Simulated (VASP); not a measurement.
# BaTiO3 (Amm2) in VASP: a series of runs, part 2 of 2

VASP 6.6.1. Earlier steps stand in the parts before.

### Step 3. Relaxation of shape and atoms at fixed volume, LDA (12.77 Å³/atom)

INCAR

```
  PREC = Accurate
  ENCUT = 600
  EDIFF = 1E-6
  ISMEAR = 0
  SIGMA = 0.01
  LREAL = False
  LASPH = True
  NELM = 60
  ALGO = Normal
  ISIF = 4
  LWAVE = False
  LCHARG = False
  IBRION = 2
  NSW = 80
  EDIFFG = -0.001
```

KPOINTS

```
Automatic mesh
0
Gamma
  8 8 8
```

POSCAR

```
BaTiO3
1.0
    3.9604677261      0.0000000000      0.0000000000
    0.0000000000      2.8342623842      2.8433530153
    0.0000000000     -2.8342623842      2.8433530153
O Ti Ba
3 1 1
Direct
    0.0000000000      0.4916536228      0.4916536228
    0.5000000000      0.4938021335      0.9852059653
    0.5000000000      0.9852059653      0.4938021335
    0.5000000000      0.5191329011      0.5191329011
    0.0000000000      0.0070853770      0.0070853770
```

Potentials or basis: VASP PAW LDA potentials, release 64 (O, Ti_sv, Ba_sv).

Launch:

```sh
cat potpaw_LDA.64/O/POTCAR potpaw_LDA.64/Ti_sv/POTCAR potpaw_LDA.64/Ba_sv/POTCAR > POTCAR
mpirun -np 1 vasp_std > vasp.out
```

OUTCAR:

```text
PREC = Accurate
   ENCUT = 600
   EDIFF = 1E-6
   ISMEAR = 0
   LREAL = False
   LASPH = True
   NELM = 60
   ISIF = 4
   IBRION = 2
   NSW = 80
   EDIFFG = -0.001

 ion  position               nearest neighbor table
   1  0.000  0.492  0.492-   4 1.99   4 1.99   5 2.76   5 2.84   5 2.84   5 2.93
   2  0.500  0.494  0.985-   4 1.87   4 2.15   5 2.78   5 2.78   5 2.86   5 2.86
   3  0.500  0.985  0.494-   4 1.87   4 2.15   5 2.78   5 2.78   5 2.86   5 2.86
   4  0.500  0.519  0.519-   2 1.87   3 1.87   1 1.99   1 1.99   3 2.15   2 2.15   5 3.41   5 3.41
                             5 3.46   5 3.46   5 3.46   5 3.46   5 3.52   5 3.52
   5  0.000  0.007  0.007-   1 2.76   2 2.78   3 2.78   2 2.78   3 2.78   1 2.84   1 2.84   3 2.86
                             2 2.86   3 2.86   2 2.86   1 2.93   4 3.41   4 3.41   4 3.46   4 3.46

  LATTYP: Found a base centered orthorhombic cell.
 ALAT       =     5.6685247684
 B/A-ratio  =     1.0032074063
 C/A-ratio  =     0.6986769729

  Lattice vectors:

 A1 = (   0.0000000000,   2.8342623842,  -2.8433530153)
 A2 = (   0.0000000000,   2.8342623842,   2.8433530153)
 A3 = (   3.9604677261,   0.0000000000,   0.0000000000)

Analysis of symmetry for initial positions (statically):
=====================================================================
 Subroutine PRICEL returns:
 Original cell was already a primitive cell.

 Routine SETGRP: Setting up the symmetry group for a
 base centered orthorhombic supercell.

 Subroutine GETGRP returns: Found  4 space group operations
 (whereof  4 operations were pure point group operations)
 out of a pool of  8 trial point group operations.

The static configuration has the point symmetry C_2v.

Analysis of symmetry for dynamics (positions and initial velocities):
=====================================================================
 Subroutine PRICEL returns:
 Original cell was already a primitive cell.

 Routine SETGRP: Setting up the symmetry group for a
 base centered orthorhombic supercell.

 Subroutine GETGRP returns: Found  4 space group operations
 (whereof  4 operations were pure point group operations)
 out of a pool of  8 trial point group operations.

The dynamic configuration has the point symmetry C_2v.

 Subroutine INISYM returns: Found  4 space group operations
 (whereof  4 operations are pure point group operations),
 and found     1 'primitive' translations

----------------------------------------------------------------------------------------

                                     Primitive cell

  volume of cell :      63.8333

  direct lattice vectors                    reciprocal lattice vectors
     3.960467726  0.000000000  0.000000000     0.252495430  0.000000000  0.000000000
     0.000000000  2.834262384  2.843353015     0.000000000  0.176412742  0.175848724
     0.000000000 -2.834262384  2.843353015     0.000000000 -0.176412742  0.175848724

  length of vectors
     3.960467726  4.014685496  4.014685496     0.252495430  0.249086791  0.249086791

  position of ions in fractional coordinates (direct lattice)
     0.000000000  0.491653623  0.491653623
     0.500000000  0.493802133  0.985205965
     0.500000000  0.985205965  0.493802133
     0.500000000  0.519132901  0.519132901
     0.000000000  0.007085377  0.007085377

[... 69 lines left out ...]
 SYSTEM =  unknown system
   PREC   = accura    normal or accurate (medium, high low for compatibility)
   ISTART =      0    job   : 0-new  1-cont  2-samecut
   ICHARG =      2    charge: 1-file 2-atom 10-const
   ISPIN  =      1    spin polarized calculation?
   LNONCOLLINEAR =      F non collinear calculations
   LSORBIT =      F    spin-orbit coupling
   LASPH  =      T    aspherical Exc in radial PAW
   ENCUT  =  600.0 eV  44.10 Ry    6.64 a.u.   7.91  8.02  8.02*2*pi/ulx,y,z
   NELM   =     60;   NELMIN=  2; NELMDL= -5     # of ELM steps
   EDIFF  = 0.1E-05   stopping-criterion for ELM
   LREAL  =      F    real-space projection
   EDIFFG = -.1E-02   stopping-criterion for IOM
   NSW    =     80    number of steps for IOM
   IBRION =      2    ionic relax: 0-MD 1-quasi-New 2-CG
   NFREE  =      1    steps in history (QN), initial steepest desc. (CG)
   ISIF   =      4    stress and relaxation
   ISYM   =      2    0-nonsym 1-usesym 2-fastsym
   POTIM  = 0.5000    time-step for ionic-motion
   TEBEG  =    0.0;   TEEND  =   0.0 temperature during run
   PSTRESS=    0.0 pullay stress
   NELECT =      40.0000    total number of electrons
   NUPDOWN=      -1.0000    fix difference up-down
   EMIN   =  10.00;   EMAX   =-10.00  energy-range for DOS
   EFERMI =   0.00;   METHOD = LEGACY
   ISMEAR =     0;   SIGMA  =   0.01  broadening in eV -4-tet -1-fermi 0-gaus
   EFERMI_NEDOS =   21; number of points for ismear=-14 and -15
   IALGO  =     38    algorithm
   IMIX   =      4    mixing-type and parameters
     AMIX     =   0.40;   BMIX     =  1.00
     AMIX_MAG =   1.60;   BMIX_MAG =  1.00
  volume/ion in A,a.u.               =      12.77        86.15
  Fermi-wavevector in a.u.,A,eV,Ry     =   1.400917  2.647349 26.702363  1.962568
  Thomas-Fermi vector in A             =   2.523830
   LORBIT       =      0    0 simple, 1 ext, 2 COOP (PROOUT), +10 PAW based schemes
   GGA     = CA    functional components
   LHFCALC =     F    Hartree Fock is set to
   AEXX    =    0.0000 exact exchange contribution
   IVDW    =     0    specifies the selected vdW correction
   LEPSILON=     F    determine dielectric tensor
   LRPA    =     F    only Hartree local field effects (RPA)
 conjugate gradient relaxation of ions
 non-spin polarized calculation
 Gauss-broadening in eV      SIGMA  =   0.01
  energy-cutoff  :      600.00
  volume of cell :       63.83
 maximum number of plane-waves:      2168
 NGX is ok and might be reduce to    32
   NGX = 15   NGY = 17   NGZ = 17

--------------------------------------- Ionic step        1  -------------------------------------------

 number of electron      39.9999990 magnetization

 Free energy of the ion-electron system (eV)
  ---------------------------------------------------
  ext. energy  EPLUGINS =         0.00000000
  ---------------------------------------------------
  free energy    TOTEN  =       -44.15429373 eV

  energy without entropy =      -44.15429373  energy(sigma->0) =      -44.15429373

------------------------ aborting loop because EDIFF is reached ----------------------------------------

  FORCE on cell =-STRESS in cart. coord.  units (eV):
  Direction    XX          YY          ZZ          XY          YZ          ZX
  --------------------------------------------------------------------------------------
  -------------------------------------------------------------------------------------
  Total       -1.6520884     -1.6373863     -1.5964512      0.0000000      0.0000000      0.0000000
  in kB      -41.4664200    -41.0974073    -40.0699603      0.0000000      0.0000000      0.0000000
  external PRESSURE =     -40.8779292 kB  Pullay stress =       0.0000000 kB
[... 98 lines left out ...]
  FREE ENERGIE OF THE ION-ELECTRON SYSTEM (eV)
  ---------------------------------------------------
  free  energy   TOTEN  =       -44.1550835767 eV

  energy  without entropy=      -44.1550835767  energy(sigma->0) =      -44.15508358

[... ionic steps 4 to 16 ...]

--------------------------------------- Ionic step       17  -------------------------------------------

 number of electron      39.9999992 magnetization

------------------------ aborting loop because EDIFF is reached ----------------------------------------
[... 73 lines left out ...]
--------------------------------------- Ionic step       19  -------------------------------------------

 number of electron      39.9999992 magnetization

 Free energy of the ion-electron system (eV)
  ---------------------------------------------------
  ext. energy  EPLUGINS =         0.00000000
  ---------------------------------------------------
  free energy    TOTEN  =       -44.15524355 eV

  energy without entropy =      -44.15524355  energy(sigma->0) =      -44.15524355

 E-fermi :   3.7147     XC(G=0): -11.7470

 val. band max:        3.5530635397   @ k =   0.5000   0.5000   0.5000
 cond. band min:       5.6191537959   @ k =   0.0000   0.0000   0.0000
 fundamental gap:      2.0660902562
 Fermi energy:         3.7147456286

 k-point     1 :       0.0000    0.0000    0.0000
  band No.  band energies     occupation
      1     -52.0727      2.00000
      2     -28.7470      2.00000
      3     -28.7397      2.00000
      4     -28.6944      2.00000
      5     -21.1261      2.00000
      6     -13.0301      2.00000
[... 637 lines left out ...]
     23       7.5478      0.00000
     24       8.5079      0.00000

 [... further k-points ...]
[... 5 lines left out ...]
  --------------------------------------------------------------------------------------
  -------------------------------------------------------------------------------------
  Total       -1.4360296     -1.4298768     -1.4302182      0.0000000      0.0000000      0.0000000
  in kB      -36.0434746    -35.8890440    -35.8976137      0.0000000      0.0000000      0.0000000
  external PRESSURE =     -35.9433774 kB  Pullay stress =       0.0000000 kB
[... 20 lines left out ...]
  FREE ENERGIE OF THE ION-ELECTRON SYSTEM (eV)
  ---------------------------------------------------
  free  energy   TOTEN  =       -44.1552435522 eV

  energy  without entropy=      -44.1552435522  energy(sigma->0) =      -44.15524355

 reached required accuracy - stopping structural energy minimisation
```

OSZICAR:

```text
N       E                     dE             d eps       ncg     rms          rms(c)
DAV:   1     0.482817673491E+03    0.48282E+03   -0.23459E+04  5040   0.201E+03
DAV:   2     0.358067026118E+00   -0.48246E+03   -0.47422E+03  6072   0.521E+02
DAV:   3    -0.523060931713E+02   -0.52664E+02   -0.51755E+02  7432   0.156E+02
[... 103 lines left out ...]
DAV:   2    -0.441552430977E+02   -0.44147E-08   -0.14283E-07  2544   0.362E-03
  18 F= -.44155243E+02 E0= -.44155243E+02  d E =-.336415E-05
       N       E                     dE             d eps       ncg     rms          rms(c)
DAV:   1    -0.441552438753E+02   -0.78202E-06   -0.36517E-04  5040   0.195E-01    0.910E-03
DAV:   2    -0.441552442536E+02   -0.37829E-06   -0.19541E-05  5288   0.356E-02    0.565E-03
DAV:   3    -0.441552435522E+02    0.70144E-06   -0.20502E-06  4936   0.129E-02
  19 F= -.44155244E+02 E0= -.44155244E+02  d E =-.454461E-06
```

CONTCAR:

```text
BaTiO3
   1.00000000000000
     3.9518461231709714    0.0000000000000000    0.0000000000000000
     0.0000000000000000    2.8365551831363556    2.8472529502603381
     0.0000000000000000   -2.8365551831363556    2.8472529502603381
  O               Ti              Ba
     3     1     1
Direct
     0.0000000000000000    0.4915606270573937    0.4915606270573937
     0.5000000000000000    0.4941557791654352    0.9834770196306867
     0.5000000000000000    0.9834770196306867    0.4941557791654352
     0.5000000000000000    0.5205857395449666    0.5205857395449666
     0.0000000000000000    0.0071008343015173    0.0071008343015173

  0.00000000E+00  0.00000000E+00  0.00000000E+00
  0.00000000E+00  0.00000000E+00  0.00000000E+00
  0.00000000E+00  0.00000000E+00  0.00000000E+00
  0.00000000E+00  0.00000000E+00  0.00000000E+00
  0.00000000E+00  0.00000000E+00  0.00000000E+00
```

Wall time 5.4 min (1 thread of Intel Xeon 6975P-C (Granite Rapids), shared host); peak memory 0.32 GiB.

What came out:

| Item | Value |
| --- | --- |
| Free energy | -44.1552 eV |
| Energy gained by relaxing | 0.2 meV/atom |
| Ionic steps | 19 |
| Pressure after relaxing | -3.6 GPa |
| Band gap on the k mesh | 2.07 eV (least direct gap 2.43 eV) |

The path:
```csv
step,energy change (eV),largest force (eV/Å),pressure (GPa),volume (Å³)
1,0.0000,0.0851,-4.09,63.83
2,-0.0007,0.0327,-3.84,63.83
3,-0.0008,0.0126,-3.73,63.83
4,-0.0009,0.0129,-3.66,63.83
5,-0.0009,0.0150,-3.63,63.83
6,-0.0009,0.0149,-3.64,63.83
7,-0.0009,0.0139,-3.65,63.83
8,-0.0009,0.0144,-3.65,63.83
9,-0.0009,0.0145,-3.64,63.83
10,-0.0009,0.0147,-3.64,63.83
11,-0.0009,0.0092,-3.64,63.83
12,-0.0009,0.0052,-3.61,63.83
13,-0.0009,0.0012,-3.59,63.83
14,-0.0009,0.0023,-3.58,63.83
15,-0.0009,0.0016,-3.59,63.83
16,-0.0009,0.0018,-3.59,63.83
17,-0.0009,0.0015,-3.59,63.83
18,-0.0009,0.0015,-3.59,63.83
19,-0.0009,0.0005,-3.59,63.83
```

Final structure:
```
CELL_PARAMETERS angstrom
3.95185 0.00000 0.00000
0.00000 2.83656 2.84725
0.00000 -2.83656 2.84725
ATOMIC_POSITIONS crystal
O 0.00000 0.49156 0.49156
O 0.50000 0.49416 0.98348
O 0.50000 0.98348 0.49416
Ti 0.50000 0.52059 0.52059
Ba 0.00000 0.00710 0.00710
```

Caveat: spin-orbit coupling is left out, which moves the levels of the heavy elements. A k mesh can miss the band edges.
